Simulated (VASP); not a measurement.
# BePd (R-3m) in VASP: further runs, part 3 of 3

VASP 6.6.1.

### 6 Single point, r2SCAN

POSCAR reads:

```
BePd
1.0
    2.8211122205     -0.1484795906     -0.1484795906
   -0.1484795906      2.8211122205     -0.1484795906
   -0.1484795906     -0.1484795906      2.8211122205
Be Pd
1 1
Direct
    0.0000000000      0.0000000000      0.0000000000
    0.5000000000      0.5000000000      0.5000000000
```

INCAR.step1 reads:

```
PREC = Accurate ; ENCUT = 520
ISMEAR = 0 ; SIGMA = 0.15
LREAL = F ; LASPH = T
NELM = 80 ; NBANDS = 13
GGA = PE ; ALGO = Normal
EDIFF = 1E-4 ; LWAVE = T
LCHARG = F
```

INCAR.step2 reads:

```
PREC = Accurate ; ENCUT = 520
EDIFF = 1E-6 ; ISMEAR = 0
SIGMA = 0.15 ; LREAL = F
LASPH = T ; NELM = 80
ALGO = Normal ; ISIF = 2
LWAVE = F ; LCHARG = T
METAGGA = R2SCAN ; LMIXTAU = T
LELF = T ; LVHAR = T
NBANDS = 13 ; ISTART = 1
```

KPOINTS reads:

```
regular mesh
0
Gamma
  18 18 18
```

Potentials or basis: VASP PAW PBE potentials, release 64 (Be, Pd).

Command:

```bash
> cat potpaw_PBE.64/Be/POTCAR potpaw_PBE.64/Pd/POTCAR > POTCAR
> cp INCAR.step1 INCAR
> mpirun -np 1 vasp_std > vasp.out
> cp INCAR.step2 INCAR
> mpirun -np 1 vasp_std > vasp.out
```

OUTCAR:

```text
PREC = Accurate
   ENCUT = 520
   EDIFF = 1E-6
   ISMEAR = 0
   LREAL = F
   LASPH = T
   NELM = 80
   ISIF = 2
   METAGGA = R2SCAN
   ISTART = 1

 ion  position               nearest neighbor table
   1  0.000  0.000  0.000-   2 2.19   2 2.19   2 2.53   2 2.53   2 2.53   2 2.53   2 2.53   2 2.53

   2  0.500  0.500  0.500-   1 2.19   1 2.19   1 2.53   1 2.53   1 2.53   1 2.53   1 2.53   1 2.53

  LATTYP: Found a trigonal (rhomboedric) cell.
 ALAT       =     2.8289161420
 COS(alpha) =    -0.1019283747

  Lattice vectors:

 A1 = (   2.8211122205,  -0.1484795906,  -0.1484795906)
 A2 = (  -0.1484795906,   2.8211122205,  -0.1484795906)
 A3 = (  -0.1484795906,  -0.1484795906,   2.8211122205)

Analysis of symmetry for initial positions (statically):
=====================================================================
 Subroutine PRICEL returns:
 Original cell was already a primitive cell.

 Routine SETGRP: Setting up the symmetry group for a
 trigonal (rhombohedral) supercell.

 Subroutine GETGRP returns: Found 12 space group operations
 (whereof 12 operations were pure point group operations)
 out of a pool of 12 trial point group operations.

The static configuration has the point symmetry D_3d.

Analysis of symmetry for dynamics (positions and initial velocities):
=====================================================================
 Subroutine PRICEL returns:
 Original cell was already a primitive cell.

 Routine SETGRP: Setting up the symmetry group for a
 trigonal (rhombohedral) supercell.

 Subroutine GETGRP returns: Found 12 space group operations
 (whereof 12 operations were pure point group operations)
 out of a pool of 12 trial point group operations.

The dynamic configuration has the point symmetry D_3d.

 Subroutine INISYM returns: Found 12 space group operations
 (whereof 12 operations are pure point group operations),
 and found     1 'primitive' translations

----------------------------------------------------------------------------------------

                                     Primitive cell

  volume of cell :      22.2592

  direct lattice vectors                    reciprocal lattice vectors
     2.821112220 -0.148479591 -0.148479591     0.356555243  0.019808625  0.019808625
    -0.148479591  2.821112220 -0.148479591     0.019808625  0.356555243  0.019808625
    -0.148479591 -0.148479591  2.821112220     0.019808625  0.019808625  0.356555243

  length of vectors
     2.828916142  2.828916142  2.828916142     0.357654029  0.357654029  0.357654029

  position of ions in fractional coordinates (direct lattice)
     0.000000000  0.000000000  0.000000000
     0.500000000  0.500000000  0.500000000

  ion indices of the primitive-cell ions
   primitive index   ion index
                 1           1
                 2           2

----------------------------------------------------------------------------------------

 KPOINTS: regular mesh

Automatic generation of k-mesh.
 Grid dimensions read from file:
 generate k-points for:   18   18   18

 Generating k-lattice:

  Cartesian coordinates                     Fractional coordinates (reciprocal lattice)
     0.019808625  0.001100479  0.001100479     0.055555556  0.000000000  0.000000000
     0.001100479  0.019808625  0.001100479     0.000000000  0.055555556  0.000000000
     0.001100479  0.001100479  0.019808625     0.000000000  0.000000000  0.055555556

  Length of vectors
     0.019869668  0.019869668  0.019869668

  Shift w.r.t. Gamma in fractional coordinates (k-lattice)
     0.000000000  0.000000000  0.000000000

 Subroutine IBZKPT returns following result:
 ===========================================

 Found    580 irreducible k-points:

 Following reciprocal coordinates:
            Coordinates               Weight
  0.000000  0.000000  0.000000      1.000000
  0.055556 -0.000000 -0.000000      6.000000
  0.111111 -0.000000 -0.000000      6.000000
  0.166667 -0.000000 -0.000000      6.000000
  0.222222 -0.000000 -0.000000      6.000000
  0.277778 -0.000000 -0.000000      6.000000
[... 16 lines left out ...]
 -0.277778  0.055556 -0.000000     12.000000
 -0.222222  0.055556  0.000000     12.000000
 [... further k-points ...]
   k-points           NKPTS =    580   k-points in BZ     NKDIM =    580   number of bands    NBANDS=     13
   number of dos      NEDOS =    301   number of ions     NIONS =      2
   total plane-waves  NPLWV =  13824
   dimension x,y,z NGX =    24 NGY =   24 NGZ =   24
   dimension x,y,z NGXF=    48 NGYF=   48 NGZF=   48
   ions per type =               1   1
   NGX,Y,Z   is equivalent  to a cutoff of  14.10, 14.10, 14.10 a.u.
   NGXF,Y,Z  is equivalent  to a cutoff of  28.21, 28.21, 28.21 a.u.
 SYSTEM =  unknown system
   PREC   = accura    normal or accurate (medium, high low for compatibility)
   ISTART =      1    job   : 0-new  1-cont  2-samecut
   ICHARG =      0    charge: 1-file 2-atom 10-const
   ISPIN  =      1    spin polarized calculation?
   LNONCOLLINEAR =      F non collinear calculations
   LSORBIT =      F    spin-orbit coupling
   LASPH  =      T    aspherical Exc in radial PAW
   ENCUT  =  520.0 eV  38.22 Ry    6.18 a.u.   5.26  5.26  5.26*2*pi/ulx,y,z
   NELM   =     80;   NELMIN=  2; NELMDL=  0     # of ELM steps
   EDIFF  = 0.1E-05   stopping-criterion for ELM
   LREAL  =      F    real-space projection
   EDIFFG = 0.1E-04   stopping-criterion for IOM
   NSW    =      0    number of steps for IOM
   IBRION =     -1    ionic relax: 0-MD 1-quasi-New 2-CG
   NFREE  =      0    steps in history (QN), initial steepest desc. (CG)
   ISIF   =      2    stress and relaxation
   ISYM   =      2    0-nonsym 1-usesym 2-fastsym
   POTIM  = 0.5000    time-step for ionic-motion
   TEBEG  =    0.0;   TEEND  =   0.0 temperature during run
   PSTRESS=    0.0 pullay stress
   NELECT =      12.0000    total number of electrons
   NUPDOWN=      -1.0000    fix difference up-down
   EMIN   =  10.00;   EMAX   =-10.00  energy-range for DOS
   EFERMI =   0.00;   METHOD = LEGACY
   ISMEAR =     0;   SIGMA  =   0.15  broadening in eV -4-tet -1-fermi 0-gaus
   EFERMI_NEDOS =   21; number of points for ismear=-14 and -15
   IALGO  =     38    algorithm
   IMIX   =      4    mixing-type and parameters
     AMIX     =   0.40;   BMIX     =  1.00
     AMIX_MAG =   1.60;   BMIX_MAG =  1.00
  volume/ion in A,a.u.               =      11.13        75.11
  Fermi-wavevector in a.u.,A,eV,Ry     =   1.332393  2.517857 24.154012  1.775270
  Thomas-Fermi vector in A             =   2.461331
   LORBIT       =      0    0 simple, 1 ext, 2 COOP (PROOUT), +10 PAW based schemes
   METAGGA = R2SCAN    functional components
   LHFCALC =     F    Hartree Fock is set to
   AEXX    =    0.0000 exact exchange contribution
   IVDW    =     0    specifies the selected vdW correction
   LEPSILON=     F    determine dielectric tensor
   LRPA    =     F    only Hartree local field effects (RPA)
 non-spin polarized calculation
 Gauss-broadening in eV      SIGMA  =   0.15
  energy-cutoff  :      520.00
  volume of cell :       22.26
 maximum number of plane-waves:       610
 NGX is ok and might be reduce to    24
   NGX = 11   NGY = 11   NGZ = 11

 number of electron      12.0000003 magnetization

 Free energy of the ion-electron system (eV)
  ---------------------------------------------------
  ext. energy  EPLUGINS =         0.00000000
  ---------------------------------------------------
  free energy    TOTEN  =       -28.19337910 eV

  energy without entropy =      -28.18445984  energy(sigma->0) =      -28.18891947

 E-fermi :   9.8730     XC(G=0): -13.4358

 val. band max:        9.8696671165   @ k =   0.4444   0.3333   0.2222
 cond. band min:       9.8736316415   @ k =   0.5000   0.2778   0.2778
 fundamental gap:      0.0039645249
 Fermi energy:         9.8730470442

 k-point     1 :       0.0000    0.0000    0.0000
  band No.  band energies     occupation
      1      -0.3989      2.00000
      2       4.0706      2.00000
      3       4.0706      2.00000
      4       6.7929      2.00000
      5       7.3756      2.00000
      6       7.3756      2.00000
      7      15.2922      0.00000
      8      16.0661      0.00000
      9      16.0661      0.00000
     10      24.9189      0.00000
     11      24.9189      0.00000
     12      28.2057      0.00000
     13      30.9022      0.00000
[... 353 lines left out ...]
 k-point    24 :      -0.2222    0.0556    0.0000
  band No.  band energies     occupation
      1       0.5617      2.00000
      2       4.2827      2.00000
      3       4.4838      2.00000
      4       6.1686      2.00000
      5       6.7381      2.00000
      6       7.2522      2.00000
      7      13.0199      0.00000
      8      17.4149      0.00000
      9      17.4827      0.00000
     10      23.5625      0.00000
     11      26.5721      0.00000
     12      27.3132      0.00000
     13      29.4860      0.00000

 [... further k-points ...]
[... 5 lines left out ...]
  --------------------------------------------------------------------------------------
  -------------------------------------------------------------------------------------
  Total        0.6516804      0.6516804      0.6516804      1.8407547      1.8407547      1.8407547
  in kB       46.9068284     46.9068284     46.9068284    132.4943350    132.4943350    132.4943350
  external PRESSURE =      46.9068284 kB  Pullay stress =       0.0000000 kB

 VOLUME and BASIS-vectors are now :
 -----------------------------------------------------------------------------
  energy-cutoff  :      520.00
  volume of cell :       22.26
      direct lattice vectors                 reciprocal lattice vectors
     2.821112220 -0.148479591 -0.148479591     0.356555243  0.019808625  0.019808625
    -0.148479591  2.821112220 -0.148479591     0.019808625  0.356555243  0.019808625
    -0.148479591 -0.148479591  2.821112220     0.019808625  0.019808625  0.356555243

 POSITION                                       TOTAL-FORCE (eV/Angst)
 -----------------------------------------------------------------------------------
      0.00000      0.00000      0.00000        -0.000000      0.000000      0.000000
      1.26208      1.26208      1.26208         0.000000     -0.000000     -0.000000
 -----------------------------------------------------------------------------------
    total drift:                                0.000000     -0.000000     -0.000000

  FREE ENERGIE OF THE ION-ELECTRON SYSTEM (eV)
  ---------------------------------------------------
  free  energy   TOTEN  =       -28.1933791001 eV

  energy  without entropy=      -28.1844598386  energy(sigma->0) =      -28.18891947
```

OUTCAR.step1:

```text
PREC = Accurate
   ENCUT = 520
   ISMEAR = 0
   LREAL = F
   LASPH = T
[... 607 lines left out ...]
 -----------------------------------------------------------------------------------
      0.00000      0.00000      0.00000         0.000000     -0.000000      0.000000
      1.26208      1.26208      1.26208        -0.000000      0.000000     -0.000000
 -----------------------------------------------------------------------------------
    total drift:                                0.000000     -0.000000     -0.000000

  FREE ENERGIE OF THE ION-ELECTRON SYSTEM (eV)
  ---------------------------------------------------
  free  energy   TOTEN  =        -9.8822071737 eV

  energy  without entropy=       -9.8728020627  energy(sigma->0) =       -9.87750462
```

Run time: 9.9 min. Hardware: 1 thread of AMD EPYC 7R43 (Zen 3), shared host; peak memory 0.26 GiB.

Results:

```
Free energy            : -28.1934 eV
Pressure               : 4.7 GPa
Band gap on the k mesh : zero (bands 6 and 7 overlap by 5.27 eV)
```

Caveat: the cell stands under pressure; the PAW data sets were made with another functional, which shifts forces and pressure a little.

### 7 Summary

```csv
cell,gap on the mesh (eV),pressure (GPa)
"a = 3.069 Å, angles 109.5°, 2 atoms",none,104.9
"a = 2.881 Å, angles 101.4°, 2 atoms",none,22.7
"a = 2.892 Å, angles 75.7°, 2 atoms",none,9.5
"a = 2.958 Å, angles 105.7°, 2 atoms",none,53.0
"a = 2.829 Å, angles 95.9°, 2 atoms",none,4.7
```

Alike in all rows: task single point; level r2SCAN; potentials or basis VASP PAW PBE potentials, release 64 (Be, Pd); no spin polarisation; k mesh 18 × 18 × 18; cutoff (eV) 520; smearing gaussian 0.15 eV.

Caveats: the cell stands under pressure; the PAW data sets were made with another functional, which shifts forces and pressure a little; atoms lie so close that the PAW spheres overlap strongly, which falsifies energies and pressures (at least some runs).

Absolute energies hang on the potentials; compare differences alone.

The gap in the log of VASP goes by the Fermi energy; the results here count the filled bands.